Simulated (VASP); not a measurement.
# TlI: NMR shieldings, part 2 of 2

Aim: NMR shielding tensors and field gradients of TlI. The cell is of the CsCl type, one of the forms listed for this formula. The start is a cell from a database of measured crystal structures.

VASP 6.6.1, plane waves and PAW; the level of theory is named at each step.

So far. Step 2 (Ground state): The cell has a gap of 1.99 eV on this mesh and a pressure of -2.1 GPa, which holds the misfit of the given cell and coordinates with this functional, and any error of cutoff, mesh and data sets. Spin-orbit coupling is left out, which can shift or reorder these edges.

The database entry behind the starting cell differs from later determinations by our own check (0.1 to 0.3 % short, probably kX units), so it need not match the best structure at ambient conditions.

## 3. Shielding tensors

This step: chemical shifts by linear response (GIPAW), LDA; plane waves and PAW (Tl_d, I) (VASP 6.6.1).

LCHIMAG computes the induced currents by linear response. It needs tightly converged orbitals and a cutoff well above the default; LEFG adds the field gradients at no cost.

Contents of INCAR:

```
SYSTEM = TlI
PREC = Accurate
ENCUT = 340
EDIFF = 1E-09
NELM = 100
ISMEAR = 0
SIGMA = 0.01
LREAL = .FALSE.
ALGO = Normal
GGA = CA
NBANDS = 16
LWAVE = .FALSE.
LCHARG = .FALSE.
KPAR = 2
LCHIMAG = .TRUE.
LEFG = .TRUE.
DQ = 0.001
ICHIBARE = 1
LNMR_SYM_RED = .TRUE.
```

Contents of POSCAR:

```
TlI
1.0
    4.1980000000      0.0000000000      0.0000000000
    0.0000000000      4.1980000000      0.0000000000
    0.0000000000      0.0000000000      4.1980000000
Tl I
1 1
Direct
    0.0000000000      0.0000000000      0.0000000000
    0.5000000000      0.5000000000      0.5000000000
```

Contents of KPOINTS:

```
Automatic mesh
0
Gamma
8 8 8
0 0 0
```

The projector-augmented-wave data sets are Tl_d and I (LDA family, release 64).

Command:

```bash
$ mpirun -np 2 vasp_std
```

The program printed:

```text
[banner, memory and clock lines left out]
running    2 mpi-ranks, on    1 nodes
 distrk:  each k-point on    1 cores,    2 groups
 distr:  one band on    1 cores,    1 groups

 POSCAR found type information on POSCAR TlI
 POSCAR found :  2 types and       2 ions
 LDA part: xc-table for (Slater(with rela. corr.)+CA(PZ))
 , standard interpolation
 POSCAR, INCAR and KPOINTS ok, starting setup
 FFT: planning ... GRIDC
 FFT: planning ... GRID_SOFT
 FFT: planning ... GRID
 WAVECAR not read
 entering main loop
       N       E                     dE             d eps       ncg     rms          rms(c)
DAV:   1     0.660359251716E+02    0.66036E+02   -0.74643E+03  1184   0.741E+02
DAV:   2    -0.398587634369E+01   -0.70022E+02   -0.67718E+02  1392   0.172E+02
DAV:   3    -0.608568222255E+01   -0.20998E+01   -0.20974E+01  1360   0.275E+01
DAV:   4    -0.611402155559E+01   -0.28339E-01   -0.28339E-01  1680   0.336E+00
DAV:   5    -0.611429200741E+01   -0.27045E-03   -0.27045E-03  1384   0.233E-01    0.256E+00
DAV:   6    -0.599115376599E+01    0.12314E+00   -0.17965E-01  1248   0.222E+00    0.170E+00
DAV:   7    -0.597172501540E+01    0.19429E-01   -0.83551E-02  1240   0.136E+00    0.798E-01
DAV:   8    -0.597081793252E+01    0.90708E-03   -0.11203E-02  1256   0.677E-01    0.127E-01
DAV:   9    -0.597061744819E+01    0.20048E-03   -0.10787E-03  1304   0.214E-01    0.294E-02
DAV:  10    -0.597062992258E+01   -0.12474E-04   -0.80330E-05  1392   0.497E-02    0.168E-02
DAV:  11    -0.597063346141E+01   -0.35388E-05   -0.91582E-06  1384   0.179E-02    0.775E-03
DAV:  12    -0.597063313560E+01    0.32582E-06   -0.10449E-06  1296   0.484E-03    0.322E-03
DAV:  13    -0.597063314305E+01   -0.74517E-08   -0.11766E-07  1336   0.161E-03    0.325E-04
DAV:  14    -0.597063314253E+01    0.51568E-09   -0.13887E-08  1376   0.809E-04    0.328E-04
DAV:  15    -0.597063314222E+01    0.31127E-09   -0.25770E-09  1056   0.329E-04
ion   1
     0.0000000    -0.0000000     0.0000000     0.0000000     0.0000000    -0.0000000
     0.0000685    -0.0000000     0.0000000     0.0000000     0.0000000    -0.0000000
     0.0000943    -0.0000000     0.0000000     0.0000000     0.0000000    -0.0000000
     0.0001298    -0.0000000     0.0000000     0.0000000     0.0000000    -0.0000000
     0.0001788    -0.0000000     0.0000000     0.0000000     0.0000000    -0.0000000

     0.0000000    -0.0000000     0.0000000     0.0000000     0.0000000    -0.0000000
     0.0000685    -0.0000000     0.0000000     0.0000000     0.0000000    -0.0000000
     0.0000943    -0.0000000     0.0000000     0.0000000     0.0000000    -0.0000000
     0.0001298    -0.0000000     0.0000000     0.0000000     0.0000000    -0.0000000
     0.0001788    -0.0000000     0.0000000     0.0000000     0.0000000    -0.0000000

ion   2
     0.0000000    -0.0000000    -0.0000000     0.0000000    -0.0000000     0.0000000
     0.0000584    -0.0000000    -0.0000000     0.0000000    -0.0000000     0.0000000
     0.0000804    -0.0000000    -0.0000000     0.0000000    -0.0000000     0.0000000
     0.0001108    -0.0000000    -0.0000000     0.0000000    -0.0000000     0.0000000
     0.0001525    -0.0000000    -0.0000000     0.0000000    -0.0000000     0.0000000

     0.0000000    -0.0000000    -0.0000000    -0.0000000    -0.0000000     0.0000000
     0.0000584    -0.0000000    -0.0000000    -0.0000000    -0.0000000     0.0000000
     0.0000804    -0.0000000    -0.0000000    -0.0000000    -0.0000000     0.0000000
     0.0001108    -0.0000000    -0.0000000    -0.0000000    -0.0000000     0.0000000
     0.0001525    -0.0000000    -0.0000000    -0.0000000    -0.0000000     0.0000000

   1 F= -.59706331E+01 E0= -.59706331E+01  d E =-.667278E-24
DAV:   1    -0.784269527742E+02   -0.78427E+02    0.00000E+00     0   0.000E+00
DAV:   2    -0.784269527742E+02    0.00000E+00    0.00000E+00     0   0.000E+00
BDIR= 1  IDIR= 2  IQ= -1
DAV:   1    -0.156820968934E+03   -0.15682E+03   -0.27711E-02  1256   0.826E-01
DAV:   2    -0.156821056009E+03   -0.87075E-04   -0.87075E-04  1152   0.162E-01
DAV:   3    -0.156821057269E+03   -0.12603E-05   -0.12603E-05  1528   0.209E-02
DAV:   4    -0.156821057291E+03   -0.21727E-07   -0.21698E-07  1312   0.193E-03
DAV:   5    -0.156821057291E+03   -0.63642E-09   -0.65195E-09  1424   0.328E-04
       N       E                     dE             d eps       ncg     rms
RMM:   1    -0.917111644702E+02   -0.91711E+02   -0.17476E+02  2044   0.569E+01
RMM:   2    -0.943856174995E+02   -0.26745E+01   -0.75123E+00  2113   0.671E+00
RMM:   3    -0.945170597807E+02   -0.13144E+00   -0.11599E-01  2148   0.856E-01
RMM:   4    -0.945215786011E+02   -0.45188E-02   -0.11592E-02  2144   0.156E-01
RMM:   5    -0.945219565489E+02   -0.37795E-03   -0.36388E-04  2140   0.328E-02
RMM:   6    -0.945219735382E+02   -0.16989E-04   -0.42272E-05  2133   0.768E-03
RMM:   7    -0.945219754512E+02   -0.19130E-05   -0.17688E-06  1883   0.191E-03
RMM:   8    -0.945219755527E+02   -0.10155E-06   -0.25561E-07  1458   0.508E-04
RMM:   9    -0.945219755640E+02   -0.11293E-07   -0.10542E-08  1152   0.153E-04
RMM:  10    -0.945219755646E+02   -0.64068E-09   -0.15078E-09  1061   0.714E-05
BDIR= 1  IDIR= 2  IQ=  0
DAV:   1    -0.156853923437E+03   -0.15685E+03   -0.21932E-10   728   0.888E-05
DAV:   2    -0.156853923437E+03   -0.88676E-11   -0.32534E-11   672   0.324E-05
       N       E                     dE             d eps       ncg     rms
RMM:   1    -0.917570769645E+02   -0.91757E+02   -0.17493E+02  2043   0.569E+01
RMM:   2    -0.944193801912E+02   -0.26623E+01   -0.74279E+00  2109   0.671E+00
RMM:   3    -0.945495338997E+02   -0.13015E+00   -0.11417E-01  2115   0.854E-01
RMM:   4    -0.945539923287E+02   -0.44584E-02   -0.11466E-02  2112   0.155E-01
RMM:   5    -0.945543652264E+02   -0.37290E-03   -0.35829E-04  2124   0.326E-02
RMM:   6    -0.945543819273E+02   -0.16701E-04   -0.41549E-05  2109   0.762E-03
RMM:   7    -0.945543837980E+02   -0.18707E-05   -0.17278E-06  1852   0.189E-03
RMM:   8    -0.945543838968E+02   -0.98798E-07   -0.24875E-07  1404   0.501E-04
RMM:   9    -0.945543839077E+02   -0.10952E-07   -0.10206E-08  1099   0.151E-04
RMM:  10    -0.945543839083E+02   -0.61992E-09   -0.14789E-09  1000   0.712E-05
BDIR= 1  IDIR= 2  IQ=  1
DAV:   1    -0.156886620175E+03   -0.15689E+03   -0.27674E-02  1280   0.826E-01
DAV:   2    -0.156886706756E+03   -0.86582E-04   -0.86582E-04  1144   0.162E-01
DAV:   3    -0.156886708029E+03   -0.12732E-05   -0.12732E-05  1536   0.211E-02
DAV:   4    -0.156886708052E+03   -0.22469E-07   -0.22456E-07  1312   0.196E-03
DAV:   5    -0.156886708053E+03   -0.71648E-09   -0.67782E-09  1432   0.336E-04
       N       E                     dE             d eps       ncg     rms
[...]
RLQ:   7    -0.351170952123E+01   -0.12818E-07   -0.12789E-08  1411   0.212E-04
RLQ:   8    -0.351170952195E+01   -0.71849E-09   -0.17441E-09   928   0.716E-05
BDIR= 3  IDIR= 1  IQ= -1
DAV:   1    -0.156847502873E+03   -0.15685E+03   -0.26674E-02  1272   0.832E-01
DAV:   2    -0.156847593610E+03   -0.90737E-04   -0.90737E-04  1176   0.166E-01
DAV:   3    -0.156847594715E+03   -0.11048E-05   -0.11047E-05  1552   0.203E-02
DAV:   4    -0.156847594731E+03   -0.16190E-07   -0.16171E-07  1376   0.176E-03
DAV:   5    -0.156847594731E+03   -0.41112E-09   -0.49537E-09  1328   0.287E-04
       N       E                     dE             d eps       ncg     rms
RMM:   1    -0.855418041645E+02   -0.85542E+02   -0.14711E+02  2067   0.569E+01
RMM:   2    -0.877289024828E+02   -0.21871E+01   -0.46024E+00  2190   0.669E+00
RMM:   3    -0.878527238674E+02   -0.12382E+00   -0.11370E-01  2233   0.888E-01
RMM:   4    -0.878571007954E+02   -0.43769E-02   -0.10931E-02  2243   0.165E-01
RMM:   5    -0.878574214675E+02   -0.32067E-03   -0.30048E-04  2243   0.341E-02
RMM:   6    -0.878574348477E+02   -0.13380E-04   -0.33966E-05  2244   0.783E-03
RMM:   7    -0.878574363383E+02   -0.14907E-05   -0.14324E-06  2085   0.188E-03
RMM:   8    -0.878574364184E+02   -0.80039E-07   -0.20539E-07  1706   0.483E-04
RMM:   9    -0.878574364271E+02   -0.87590E-08   -0.87857E-09  1335   0.139E-04
RMM:  10    -0.878574364277E+02   -0.51413E-09   -0.12249E-09  1189   0.663E-05
BDIR= 3  IDIR= 1  IQ=  0
DAV:   1    -0.156853923437E+03   -0.15685E+03   -0.21961E-10   728   0.888E-05
DAV:   2    -0.156853923437E+03    0.13699E-10   -0.31290E-11   672   0.324E-05
       N       E                     dE             d eps       ncg     rms
RMM:   1    -0.855609514686E+02   -0.85561E+02   -0.14716E+02  2067   0.569E+01
RMM:   2    -0.877557753259E+02   -0.21948E+01   -0.46345E+00  2176   0.669E+00
RMM:   3    -0.878811524681E+02   -0.12538E+00   -0.11526E-01  2205   0.890E-01
RMM:   4    -0.878856567957E+02   -0.45043E-02   -0.11302E-02  2205   0.166E-01
RMM:   5    -0.878859897899E+02   -0.33299E-03   -0.31009E-04  2194   0.343E-02
RMM:   6    -0.878860037418E+02   -0.13952E-04   -0.35389E-05  2204   0.786E-03
RMM:   7    -0.878860053121E+02   -0.15703E-05   -0.15128E-06  2018   0.189E-03
RMM:   8    -0.878860053969E+02   -0.84816E-07   -0.21697E-07  1634   0.485E-04
RMM:   9    -0.878860054064E+02   -0.94683E-08   -0.95577E-09  1267   0.141E-04
RMM:  10    -0.878860054069E+02   -0.56463E-09   -0.13477E-09  1136   0.668E-05
BDIR= 3  IDIR= 1  IQ=  1
DAV:   1    -0.156859803694E+03   -0.15686E+03   -0.26673E-02  1280   0.832E-01
DAV:   2    -0.156859895712E+03   -0.92018E-04   -0.92018E-04  1184   0.167E-01
DAV:   3    -0.156859896830E+03   -0.11182E-05   -0.11182E-05  1544   0.203E-02
DAV:   4    -0.156859896847E+03   -0.17016E-07   -0.17022E-07  1376   0.180E-03
DAV:   5    -0.156859896847E+03   -0.50036E-09   -0.52191E-09  1328   0.295E-04
       N       E                     dE             d eps       ncg     rms
RMM:   1    -0.855794455457E+02   -0.85579E+02   -0.14719E+02  2070   0.569E+01
RMM:   2    -0.877812592274E+02   -0.22018E+01   -0.46653E+00  2191   0.669E+00
RMM:   3    -0.879082326519E+02   -0.12697E+00   -0.11690E-01  2231   0.892E-01
RMM:   4    -0.879128759724E+02   -0.46433E-02   -0.11736E-02  2245   0.168E-01
RMM:   5    -0.879132230459E+02   -0.34707E-03   -0.32164E-04  2239   0.347E-02
RMM:   6    -0.879132377266E+02   -0.14681E-04   -0.37431E-05  2237   0.802E-03
RMM:   7    -0.879132393937E+02   -0.16670E-05   -0.16145E-06  2081   0.193E-03
RMM:   8    -0.879132394851E+02   -0.91384E-07   -0.23381E-07  1712   0.499E-04
RMM:   9    -0.879132394954E+02   -0.10329E-07   -0.10461E-08  1327   0.144E-04
RMM:  10    -0.879132394960E+02   -0.62427E-09   -0.15097E-09  1195   0.679E-05
BDIR= 3  IDIR= 2  IQ= -1
DAV:   1    -0.156820968934E+03   -0.15682E+03   -0.27711E-02  1256   0.826E-01
DAV:   2    -0.156821056009E+03   -0.87075E-04   -0.87075E-04  1152   0.162E-01
DAV:   3    -0.156821057269E+03   -0.12603E-05   -0.12603E-05  1528   0.209E-02
DAV:   4    -0.156821057291E+03   -0.21677E-07   -0.21697E-07  1312   0.193E-03
DAV:   5    -0.156821057291E+03   -0.67777E-09   -0.65198E-09  1424   0.328E-04
       N       E                     dE             d eps       ncg     rms
RMM:   1    -0.824492947971E+02   -0.82449E+02   -0.13902E+02  2089   0.567E+01
RMM:   2    -0.844060022861E+02   -0.19567E+01   -0.29756E+00  2145   0.647E+00
RMM:   3    -0.845154293612E+02   -0.10943E+00   -0.10610E-01  2173   0.845E-01
RMM:   4    -0.845187840864E+02   -0.33547E-02   -0.73122E-03  2202   0.153E-01
RMM:   5    -0.845190962755E+02   -0.31219E-03   -0.30283E-04  2205   0.317E-02
RMM:   6    -0.845191115027E+02   -0.15227E-04   -0.39986E-05  2192   0.748E-03
RMM:   7    -0.845191134836E+02   -0.19808E-05   -0.18141E-06  2006   0.182E-03
RMM:   8    -0.845191135860E+02   -0.10249E-06   -0.29202E-07  1628   0.486E-04
RMM:   9    -0.845191136004E+02   -0.14363E-07   -0.12726E-08  1269   0.144E-04
RMM:  10    -0.845191136012E+02   -0.77326E-09   -0.25373E-09  1128   0.704E-05
BDIR= 3  IDIR= 2  IQ=  0
DAV:   1    -0.156853923437E+03   -0.15685E+03   -0.21959E-10   728   0.888E-05
DAV:   2    -0.156853923437E+03   -0.16968E-10   -0.31876E-11   672   0.324E-05
       N       E                     dE             d eps       ncg     rms
RMM:   1    -0.824267243868E+02   -0.82427E+02   -0.13887E+02  2091   0.567E+01
RMM:   2    -0.843785729042E+02   -0.19518E+01   -0.29696E+00  2133   0.647E+00
RMM:   3    -0.844873901787E+02   -0.10882E+00   -0.10446E-01  2139   0.844E-01
RMM:   4    -0.844906798453E+02   -0.32897E-02   -0.72356E-03  2157   0.152E-01
RMM:   5    -0.844909871047E+02   -0.30726E-03   -0.29401E-04  2149   0.315E-02
RMM:   6    -0.844910018687E+02   -0.14764E-04   -0.39004E-05  2144   0.738E-03
RMM:   7    -0.844910037942E+02   -0.19254E-05   -0.17542E-06  1938   0.180E-03
RMM:   8    -0.844910038927E+02   -0.98546E-07   -0.28197E-07  1547   0.475E-04
RMM:   9    -0.844910039065E+02   -0.13767E-07   -0.12167E-08  1164   0.141E-04
RMM:  10    -0.844910039072E+02   -0.73484E-09   -0.24158E-09  1032   0.693E-05
BDIR= 3  IDIR= 2  IQ=  1
DAV:   1    -0.156886620175E+03   -0.15689E+03   -0.27674E-02  1280   0.826E-01
DAV:   2    -0.156886706756E+03   -0.86582E-04   -0.86582E-04  1144   0.162E-01
DAV:   3    -0.156886708029E+03   -0.12732E-05   -0.12732E-05  1536   0.211E-02
DAV:   4    -0.156886708052E+03   -0.22487E-07   -0.22456E-07  1312   0.196E-03
DAV:   5    -0.156886708053E+03   -0.63170E-09   -0.67774E-09  1432   0.336E-04
       N       E                     dE             d eps       ncg     rms
RMM:   1    -0.824028361290E+02   -0.82403E+02   -0.13872E+02  2091   0.567E+01
RMM:   2    -0.843499932001E+02   -0.19472E+01   -0.29638E+00  2143   0.647E+00
RMM:   3    -0.844582727732E+02   -0.10828E+00   -0.10304E-01  2176   0.843E-01
RMM:   4    -0.844615058887E+02   -0.32331E-02   -0.71711E-03  2204   0.151E-01
RMM:   5    -0.844618093905E+02   -0.30350E-03   -0.28954E-04  2205   0.314E-02
RMM:   6    -0.844618238318E+02   -0.14441E-04   -0.38351E-05  2187   0.736E-03
RMM:   7    -0.844618257097E+02   -0.18779E-05   -0.17046E-06  2011   0.179E-03
RMM:   8    -0.844618258050E+02   -0.95244E-07   -0.27342E-07  1628   0.474E-04
RMM:   9    -0.844618258182E+02   -0.13242E-07   -0.11684E-08  1263   0.140E-04
RMM:  10    -0.844618258189E+02   -0.70212E-09   -0.23006E-09  1120   0.688E-05
       N       E                     dE             d eps       ncg     rms
RLQ:   1    -0.341062141686E+01   -0.34106E+01   -0.54213E+00  1595   0.126E+01
RLQ:   2    -0.346779173744E+01   -0.57170E-01   -0.11162E-01  2098   0.192E+00
RLQ:   3    -0.346878370614E+01   -0.99197E-03   -0.11277E-03  2000   0.151E-01
RLQ:   4    -0.346881667506E+01   -0.32969E-04   -0.75100E-05  2074   0.242E-02
RLQ:   5    -0.346881802662E+01   -0.13516E-05   -0.15054E-06  1965   0.412E-03
RLQ:   6    -0.346881809343E+01   -0.66813E-07   -0.13486E-07  1867   0.863E-04
RLQ:   7    -0.346881809926E+01   -0.58225E-08   -0.83962E-09  1358   0.192E-04
RLQ:   8    -0.346881809972E+01   -0.46648E-09   -0.82832E-10   949   0.677E-05
```

Run time: 3.5 min. Hardware: 2 MPI ranks of Intel Xeon Platinum 8488C (Sapphire Rapids), shared host; peak memory 0.47 GiB; 6.5 min of CPU time.

From OUTCAR (step 3):

```text
The static configuration has the point symmetry O_h .

 Found     35 irreducible k-points:

   k-points           NKPTS =     35   k-points in BZ     NKDIM =     35   number of bands    NBANDS=     16

   ENCUT  =  340.0 eV  24.99 Ry    5.00 a.u.   6.31  6.31  6.31*2*pi/ulx,y,z

   NELECT =      20.0000    total number of electrons

  Total       -1.1059237     -1.1059237     -1.1059237      0.0000000     -0.0000000      0.0000000
  in kB      -23.9501617    -23.9501617    -23.9501617      0.0000000     -0.0000000      0.0000000
  external PRESSURE =     -23.9501617 kB  Pullay stress =       0.0000000 kB

  energy-cutoff  :      340.00
  volume of cell :       73.98
      direct lattice vectors                 reciprocal lattice vectors
     4.198000000  0.000000000  0.000000000     0.238208671  0.000000000  0.000000000
     0.000000000  4.198000000  0.000000000     0.000000000  0.238208671  0.000000000
     0.000000000  0.000000000  4.198000000     0.000000000  0.000000000  0.238208671

 Electric field gradients after diagonalization (V/A^2)
 (convention: |V_zz| > |V_xx| > |V_yy|)
----------------------------------------------------------------------
 ion       V_xx      V_yy      V_zz     asymmetry (V_yy - V_xx)/ V_zz
----------------------------------------------------------------------
   1       0.000     0.000     0.000      -0.140
   2      -0.000    -0.000    -0.000      -0.074
----------------------------------------------------------------------

  ORBITAL MAGNETIC SUSCEPTIBILITY, excluding core contribution
 -------------------------------------------------------------
  Approximate magnetic susceptibility, pGv (10^-6 cm^3/mole)
     1        -48.553754          0.000000         -0.000000
     2          0.000000        -48.553754          0.000000
     3         -0.000000         -0.000000        -48.553754
 -------------------------------------------------------------
  Approximate magnetic susceptibility, vGv (10^-6 cm^3/mole)
     1        -43.524810         -0.000000          0.000000
     2         -0.000000        -43.524810          0.000000
     3          0.000000         -0.000000        -43.524810

  CSA tensor (J. Mason, Solid State Nucl. Magn. Reson. 2, 285 (1993))
  for chemical shielding  (including the isotropic core contribution)

  BDIR labels direction of applied magnetic field (i.e. B0)
  For BDIR==1, B0 along x-axis, etc.
  Induced field listed along cartesian directions for each BDIR
 ------------------------------------------------------------------------------------------
                 EXCLUDING G=0 CONTRIBUTION              INCLUDING G=0 CONTRIBUTION
 ------------------------------------------------------------------------------------------
  ion  BDIR            X           Y           Z                X           Y           Z
          (   iso_shield        span        skew ) (   iso_shield        span        skew )
 ------------------------------------------------------------------------------------------
    1     1    8568.9557     -0.0000     -0.0000        8583.1714     -0.0000     -0.0000
          2      -0.0000   8568.9557     -0.0000          -0.0000   8583.1714     -0.0000
          3       0.0000      0.0000   8568.9557           0.0000      0.0000   8583.1714
          (    8568.9557      0.0000      0.0000 ) (    8583.1714      0.0000      0.0000 )

    2     1    2546.5475     -0.0000      0.0000        2560.7632     -0.0000      0.0000
          2      -0.0000   2546.5475      0.0000          -0.0000   2560.7632      0.0000
          3      -0.0000     -0.0000   2546.5475          -0.0000     -0.0000   2560.7632
          (    2546.5475      0.0000      0.0000 ) (    2560.7632      0.0000      0.0000 )
 ------------------------------------------------------------------------------------------

[... 5 parts as in an earlier step ...]

[... 2 further parts left out ...]
```

Spin-orbit coupling is left out, which changes shieldings on and beside heavy atoms by much.

This step gave:

```
free energy (TOTEN)            : -5.971 eV
Fermi energy                   : 3.216 eV
pressure                       : -2.395 GPa
gap on the k-mesh              : 1.498 eV
least direct gap on the k-mesh : 1.798 eV
```

Valence and core; the G = 0 term is that of a spherical sample. NMR shielding, by row:

| atom | isotropic shielding (ppm) | span (ppm) | skew | isotropic shielding without the G = 0 term (ppm) |
| --- | --- | --- | --- | --- |
| Tl1 | 8583 | 0 | - | 8569 |
| I2 | 2561 | 0 | - | 2547 |

Electric field gradients, by row:

| atom | Vxx (V/Å²) | Vyy (V/Å²) | Vzz (V/Å²) | asymmetry |
| --- | --- | --- | --- | --- |
| Tl1 | 0 | 0 | 0 | - |
| I2 | 0 | 0 | 0 | - |

## 4. What came out

| Property | Result |
| --- | --- |
| Tl, isotropic shielding | 8583.2 ppm |
| I, isotropic shielding | 2560.8 ppm |

In words: At LDA the isotropic shieldings are Tl 8583.2 ppm; I 2560.8 ppm. In the first run all tensors are isotropic to 0.5 ppm, as the cubic site symmetry asks. In the undistorted cell the field gradients vanish by symmetry; what its table shows is numerical noise. Shifts were not obtained, since a shift is the shielding of a reference compound, computed alike, less these values. The G = 0 term is the part set by the sample's shape, taken here for a sphere. Spin-orbit effects on the shifts of and near heavy atoms are left out. No finer mesh was run. The cell is of the CsCl type, one of the forms listed for this formula.

[Lines on the potential files, build, host, timing and source positions are cut from VASP's logs without a mark.]

[Logs are printed without paths, hosts, clocks, repeated set-up lines and the standing remarks that a program may print on its own settings, such as how far it seeks lower states.]

[Hosts, paths, dates, database ids (printed as entryN), source tags and the programs' standing remarks are cut or masked in the printed files.]
